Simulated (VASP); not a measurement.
# Zn3P (Pm-3m) in VASP: further runs

Runs on Zn3P. Level: PBE. Tasks: single point.

Everything below comes from runs of VASP 6.6.1. Logs are shortened: lines on timing, memory, paths and dates and some standing lists are left out, and cuts for length are marked.

### 1 The cell of the first run

Symmetry: Pm-3m, No. 221, cubic system. Conventional cell: a = 3.976 Å, b = 3.976 Å, c = 3.976 Å, α = 90.00°, β = 90.00°, γ = 90.00°. Around Zn (site symmetry 4/mmm) lie 8 Zn at 2.81 Å and 4 P at 2.81 Å. P (site symmetry m-3m) is surrounded by 12 Zn at 2.81 Å.

The cell comes from a database or a generator and needn't be the stable form of this composition.

### 2 Single point, PBE (the database's cell and atoms)

Contents of INCAR:

```
ALGO = Fast
EDIFF = 1E-6
ENCUT = 520
GGA = PE
ISIF = 2
ISMEAR = 0
LASPH = T
LCHARG = F
LREAL = F
LWAVE = F
NBANDS = 28
NELM = 100
PREC = Accurate
SIGMA = 0.1
```

Contents of KPOINTS:

```
k-points
0
Gamma
  10 10 10
```

Contents of POSCAR:

```
Zn3P
1.0
    3.9755180000      0.0000000000      0.0000000000
    0.0000000000      3.9755180000      0.0000000000
    0.0000000000      0.0000000000      3.9755180000
Zn P
3 1
Direct
    0.0000000000      0.5000000000      0.5000000000
    0.5000000000      0.0000000000      0.5000000000
    0.5000000000      0.5000000000      0.0000000000
    0.0000000000      0.0000000000      0.0000000000
```

Potentials or basis: VASP PAW PBE potentials, release 64 (Zn, P).

On the command line:

```bash
> cat potpaw_PBE.64/Zn/POTCAR potpaw_PBE.64/P/POTCAR > POTCAR
> mpirun -np 1 vasp_std > vasp.out
```

OUTCAR:

```text
EDIFF = 1E-6
   ENCUT = 520
   GGA = PE
   ISIF = 2
   ISMEAR = 0
   LASPH = T
   LREAL = F
   NELM = 100
   PREC = Accurate

 ion  position               nearest neighbor table
   1  0.000  0.500  0.500-   2 2.81   3 2.81   4 2.81   3 2.81   4 2.81   2 2.81   4 2.81   4 2.81
                             2 2.81   3 2.81   3 2.81   2 2.81
   2  0.500  0.000  0.500-   1 2.81   3 2.81   4 2.81   3 2.81   4 2.81   1 2.81   3 2.81   3 2.81
                             1 2.81   4 2.81   4 2.81   1 2.81
   3  0.500  0.500  0.000-   1 2.81   2 2.81   4 2.81   1 2.81   2 2.81   2 2.81   4 2.81   2 2.81
                             1 2.81   4 2.81   1 2.81   4 2.81
   4  0.000  0.000  0.000-   1 2.81   2 2.81   3 2.81   1 2.81   2 2.81   1 2.81   3 2.81   1 2.81
                             2 2.81   3 2.81   2 2.81   3 2.81

  LATTYP: Found a simple cubic cell.
 ALAT       =     3.9755180000

  Lattice vectors:

 A1 = (   3.9755180000,   0.0000000000,   0.0000000000)
 A2 = (   0.0000000000,   3.9755180000,   0.0000000000)
 A3 = (   0.0000000000,   0.0000000000,   3.9755180000)

Analysis of symmetry for initial positions (statically):
=====================================================================
 Subroutine PRICEL returns:
 Original cell was already a primitive cell.

 Routine SETGRP: Setting up the symmetry group for a
 simple cubic supercell.

 Subroutine GETGRP returns: Found 48 space group operations
 (whereof 48 operations were pure point group operations)
 out of a pool of 48 trial point group operations.

The static configuration has the point symmetry O_h .

Analysis of symmetry for dynamics (positions and initial velocities):
=====================================================================
 Subroutine PRICEL returns:
 Original cell was already a primitive cell.

 Routine SETGRP: Setting up the symmetry group for a
 simple cubic supercell.

 Subroutine GETGRP returns: Found 48 space group operations
 (whereof 48 operations were pure point group operations)
 out of a pool of 48 trial point group operations.

The dynamic configuration has the point symmetry O_h .

 Subroutine INISYM returns: Found 48 space group operations
 (whereof 48 operations are pure point group operations),
 and found     1 'primitive' translations

----------------------------------------------------------------------------------------

                                     Primitive cell

  volume of cell :      62.8320

  direct lattice vectors                    reciprocal lattice vectors
     3.975518000  0.000000000  0.000000000     0.251539548  0.000000000  0.000000000
     0.000000000  3.975518000  0.000000000     0.000000000  0.251539548  0.000000000
     0.000000000  0.000000000  3.975518000     0.000000000  0.000000000  0.251539548

  length of vectors
     3.975518000  3.975518000  3.975518000     0.251539548  0.251539548  0.251539548

  position of ions in fractional coordinates (direct lattice)
     0.000000000  0.500000000  0.500000000
     0.500000000  0.000000000  0.500000000
     0.500000000  0.500000000  0.000000000
     0.000000000  0.000000000  0.000000000

  ion indices of the primitive-cell ions
   primitive index   ion index
                 1           1
                 2           2
                 3           3
                 4           4

----------------------------------------------------------------------------------------

 KPOINTS: k-points

Automatic generation of k-mesh.
 Grid dimensions read from file:
 generate k-points for:   10   10   10

 Generating k-lattice:

  Cartesian coordinates                     Fractional coordinates (reciprocal lattice)
     0.025153955  0.000000000  0.000000000     0.100000000  0.000000000  0.000000000
     0.000000000  0.025153955  0.000000000     0.000000000  0.100000000  0.000000000
     0.000000000  0.000000000  0.025153955     0.000000000  0.000000000  0.100000000

  Length of vectors
     0.025153955  0.025153955  0.025153955

  Shift w.r.t. Gamma in fractional coordinates (k-lattice)
     0.000000000  0.000000000  0.000000000

 Subroutine IBZKPT returns following result:
 ===========================================

 Found     56 irreducible k-points:

 Following reciprocal coordinates:
            Coordinates               Weight
  0.000000  0.000000  0.000000      1.000000
  0.100000  0.000000  0.000000      6.000000
  0.200000  0.000000  0.000000      6.000000
  0.300000  0.000000  0.000000      6.000000
  0.400000  0.000000  0.000000      6.000000
  0.500000  0.000000  0.000000      3.000000
[... 16 lines left out ...]
  0.200000  0.100000  0.100000     24.000000
  0.300000  0.100000  0.100000     24.000000
 [... further k-points ...]
   k-points           NKPTS =     56   k-points in BZ     NKDIM =     56   number of bands    NBANDS=     28
   number of dos      NEDOS =    301   number of ions     NIONS =      4
   total plane-waves  NPLWV =  27000
   dimension x,y,z NGX =    30 NGY =   30 NGZ =   30
   dimension x,y,z NGXF=    60 NGYF=   60 NGZF=   60
   ions per type =               3   1
   NGX,Y,Z   is equivalent  to a cutoff of  12.55, 12.55, 12.55 a.u.
   NGXF,Y,Z  is equivalent  to a cutoff of  25.09, 25.09, 25.09 a.u.
 SYSTEM =  unknown system
   PREC   = accura    normal or accurate (medium, high low for compatibility)
   ISTART =      0    job   : 0-new  1-cont  2-samecut
   ICHARG =      2    charge: 1-file 2-atom 10-const
   ISPIN  =      1    spin polarized calculation?
   LNONCOLLINEAR =      F non collinear calculations
   LSORBIT =      F    spin-orbit coupling
   LASPH  =      T    aspherical Exc in radial PAW
   ENCUT  =  520.0 eV  38.22 Ry    6.18 a.u.   7.39  7.39  7.39*2*pi/ulx,y,z
   NELM   =    100;   NELMIN=  2; NELMDL= -5     # of ELM steps
   EDIFF  = 0.1E-05   stopping-criterion for ELM
   LREAL  =      F    real-space projection
   EDIFFG = 0.1E-04   stopping-criterion for IOM
   NSW    =      0    number of steps for IOM
   IBRION =     -1    ionic relax: 0-MD 1-quasi-New 2-CG
   NFREE  =      0    steps in history (QN), initial steepest desc. (CG)
   ISIF   =      2    stress and relaxation
   ISYM   =      2    0-nonsym 1-usesym 2-fastsym
   POTIM  = 0.5000    time-step for ionic-motion
   TEBEG  =    0.0;   TEEND  =   0.0 temperature during run
   PSTRESS=    0.0 pullay stress
   NELECT =      41.0000    total number of electrons
   NUPDOWN=      -1.0000    fix difference up-down
   EMIN   =  10.00;   EMAX   =-10.00  energy-range for DOS
   EFERMI =   0.00;   METHOD = LEGACY
   ISMEAR =     0;   SIGMA  =   0.10  broadening in eV -4-tet -1-fermi 0-gaus
   EFERMI_NEDOS =   21; number of points for ismear=-14 and -15
   IALGO  =     68    algorithm
   IMIX   =      4    mixing-type and parameters
     AMIX     =   0.40;   BMIX     =  1.00
     AMIX_MAG =   1.60;   BMIX_MAG =  1.00
  volume/ion in A,a.u.               =      15.71       106.00
  Fermi-wavevector in a.u.,A,eV,Ry     =   1.419959  2.683333 27.433193  2.016283
  Thomas-Fermi vector in A             =   2.540924
   LORBIT       =      0    0 simple, 1 ext, 2 COOP (PROOUT), +10 PAW based schemes
   GGA     = PE    functional components
   LHFCALC =     F    Hartree Fock is set to
   AEXX    =    0.0000 exact exchange contribution
   IVDW    =     0    specifies the selected vdW correction
   LEPSILON=     F    determine dielectric tensor
   LRPA    =     F    only Hartree local field effects (RPA)
 non-spin polarized calculation
 RMM-DIIS sequential band-by-band and
 Gauss-broadening in eV      SIGMA  =   0.10
  energy-cutoff  :      520.00
  volume of cell :       62.83
 maximum number of plane-waves:      1743
 NGX is ok and might be reduce to    30
   NGX = 15   NGY = 15   NGZ = 15

 number of electron      41.0000099 magnetization

 Free energy of the ion-electron system (eV)
  ---------------------------------------------------
  ext. energy  EPLUGINS =         0.00000000
  ---------------------------------------------------
  free energy    TOTEN  =        -8.01325824 eV

  energy without entropy =       -8.00690784  energy(sigma->0) =       -8.01008304

 E-fermi :   4.4304     XC(G=0): -11.3132

 val. band max:        4.4276506345   @ k =   0.4000   0.4000   0.2000
 cond. band min:       4.4427393388   @ k =   0.5000   0.1000   0.1000
 fundamental gap:      0.0150887043
 Fermi energy:         4.4304040184

 k-point     1 :       0.0000    0.0000    0.0000
  band No.  band energies     occupation
      1      -8.1841      2.00000
      2      -3.9616      2.00000
      3      -3.5571      2.00000
      4      -3.5571      2.00000
      5      -3.5571      2.00000
      6      -3.4540      2.00000
[... 20 lines left out ...]
     27      12.4819      0.00000
     28      12.4827      0.00000

 k-point     2 :       0.1000    0.0000    0.0000
  band No.  band energies     occupation
      1      -8.1098      2.00000
      2      -3.9365      2.00000
      3      -3.5493      2.00000
      4      -3.5443      2.00000
      5      -3.5443      2.00000
      6      -3.4607      2.00000
[... 20 lines left out ...]
     27      11.7765      0.00000
     28      11.7765      0.00000

 k-point     3 :       0.2000    0.0000    0.0000
  band No.  band energies     occupation
      1      -7.8955      2.00000
      2      -3.8728      2.00000
      3      -3.5280      2.00000
      4      -3.5071      2.00000
      5      -3.5071      2.00000
      6      -3.4950      2.00000
[... 20 lines left out ...]
     27      11.4327      0.00000
     28      11.4327      0.00000

 k-point     4 :       0.3000    0.0000    0.0000
  band No.  band energies     occupation
      1      -7.5751      2.00000
      2      -3.8446      2.00000
      3      -3.5766      2.00000
      4      -3.4995      2.00000
      5      -3.4507      2.00000
      6      -3.4507      2.00000
[... 578 lines left out ...]
     27      10.7751      0.00000
     28      12.8466      0.00000

 k-point    23 :       0.2000    0.1000    0.1000
  band No.  band energies     occupation
      1      -7.7557      2.00000
      2      -3.8312      2.00000
      3      -3.5408      2.00000
      4      -3.4778      2.00000
      5      -3.4732      2.00000
      6      -3.4478      2.00000
[... 20 lines left out ...]
     27      10.5277      0.00000
     28      12.3484      0.00000

 k-point    24 :       0.3000    0.1000    0.1000
  band No.  band energies     occupation
      1      -7.4462      2.00000
      2      -3.8003      2.00000
      3      -3.5366      2.00000
      4      -3.4944      2.00000
      5      -3.4279      2.00000
      6      -3.4228      2.00000
[... 20 lines left out ...]
     27      10.1130      0.00000
     28      12.0866      0.00000

 [... further k-points ...]

------------------------ aborting loop because EDIFF is reached ----------------------------------------

  FORCE on cell =-STRESS in cart. coord.  units (eV):
  Direction    XX          YY          ZZ          XY          YZ          ZX
  --------------------------------------------------------------------------------------
  -------------------------------------------------------------------------------------
  Total       -0.1773306     -0.1773306     -0.1773306     -0.0000000     -0.0000000     -0.0000000
  in kB       -4.5218180     -4.5218180     -4.5218180     -0.0000000     -0.0000000     -0.0000000
  external PRESSURE =      -4.5218180 kB  Pullay stress =       0.0000000 kB

 VOLUME and BASIS-vectors are now :
 -----------------------------------------------------------------------------
  energy-cutoff  :      520.00
  volume of cell :       62.83
      direct lattice vectors                 reciprocal lattice vectors
     3.975518000  0.000000000  0.000000000     0.251539548  0.000000000  0.000000000
     0.000000000  3.975518000  0.000000000     0.000000000  0.251539548  0.000000000
     0.000000000  0.000000000  3.975518000     0.000000000  0.000000000  0.251539548

 POSITION                                       TOTAL-FORCE (eV/Angst)
 -----------------------------------------------------------------------------------
      0.00000      1.98776      1.98776         0.000000      0.000000      0.000000
      1.98776      0.00000      1.98776         0.000000      0.000000      0.000000
      1.98776      1.98776      0.00000         0.000000      0.000000      0.000000
      0.00000      0.00000      0.00000         0.000000      0.000000      0.000000
 -----------------------------------------------------------------------------------
    total drift:                                0.000000      0.000000     -0.000000

  FREE ENERGIE OF THE ION-ELECTRON SYSTEM (eV)
  ---------------------------------------------------
  free  energy   TOTEN  =        -8.0132582397 eV

  energy  without entropy=       -8.0069078386  energy(sigma->0) =       -8.01008304
```

Wall time 41 s (1 thread of Intel Xeon 6975P-C (Granite Rapids), shared host); peak memory 0.21 GiB.

What came out:

```yaml
Free_energy: -8.0133 eV
Pressure: -0.5 GPa
Band_gap_on_the_k_mesh: none (metal or under the smearing width)
```

[end of part 1 of 2]
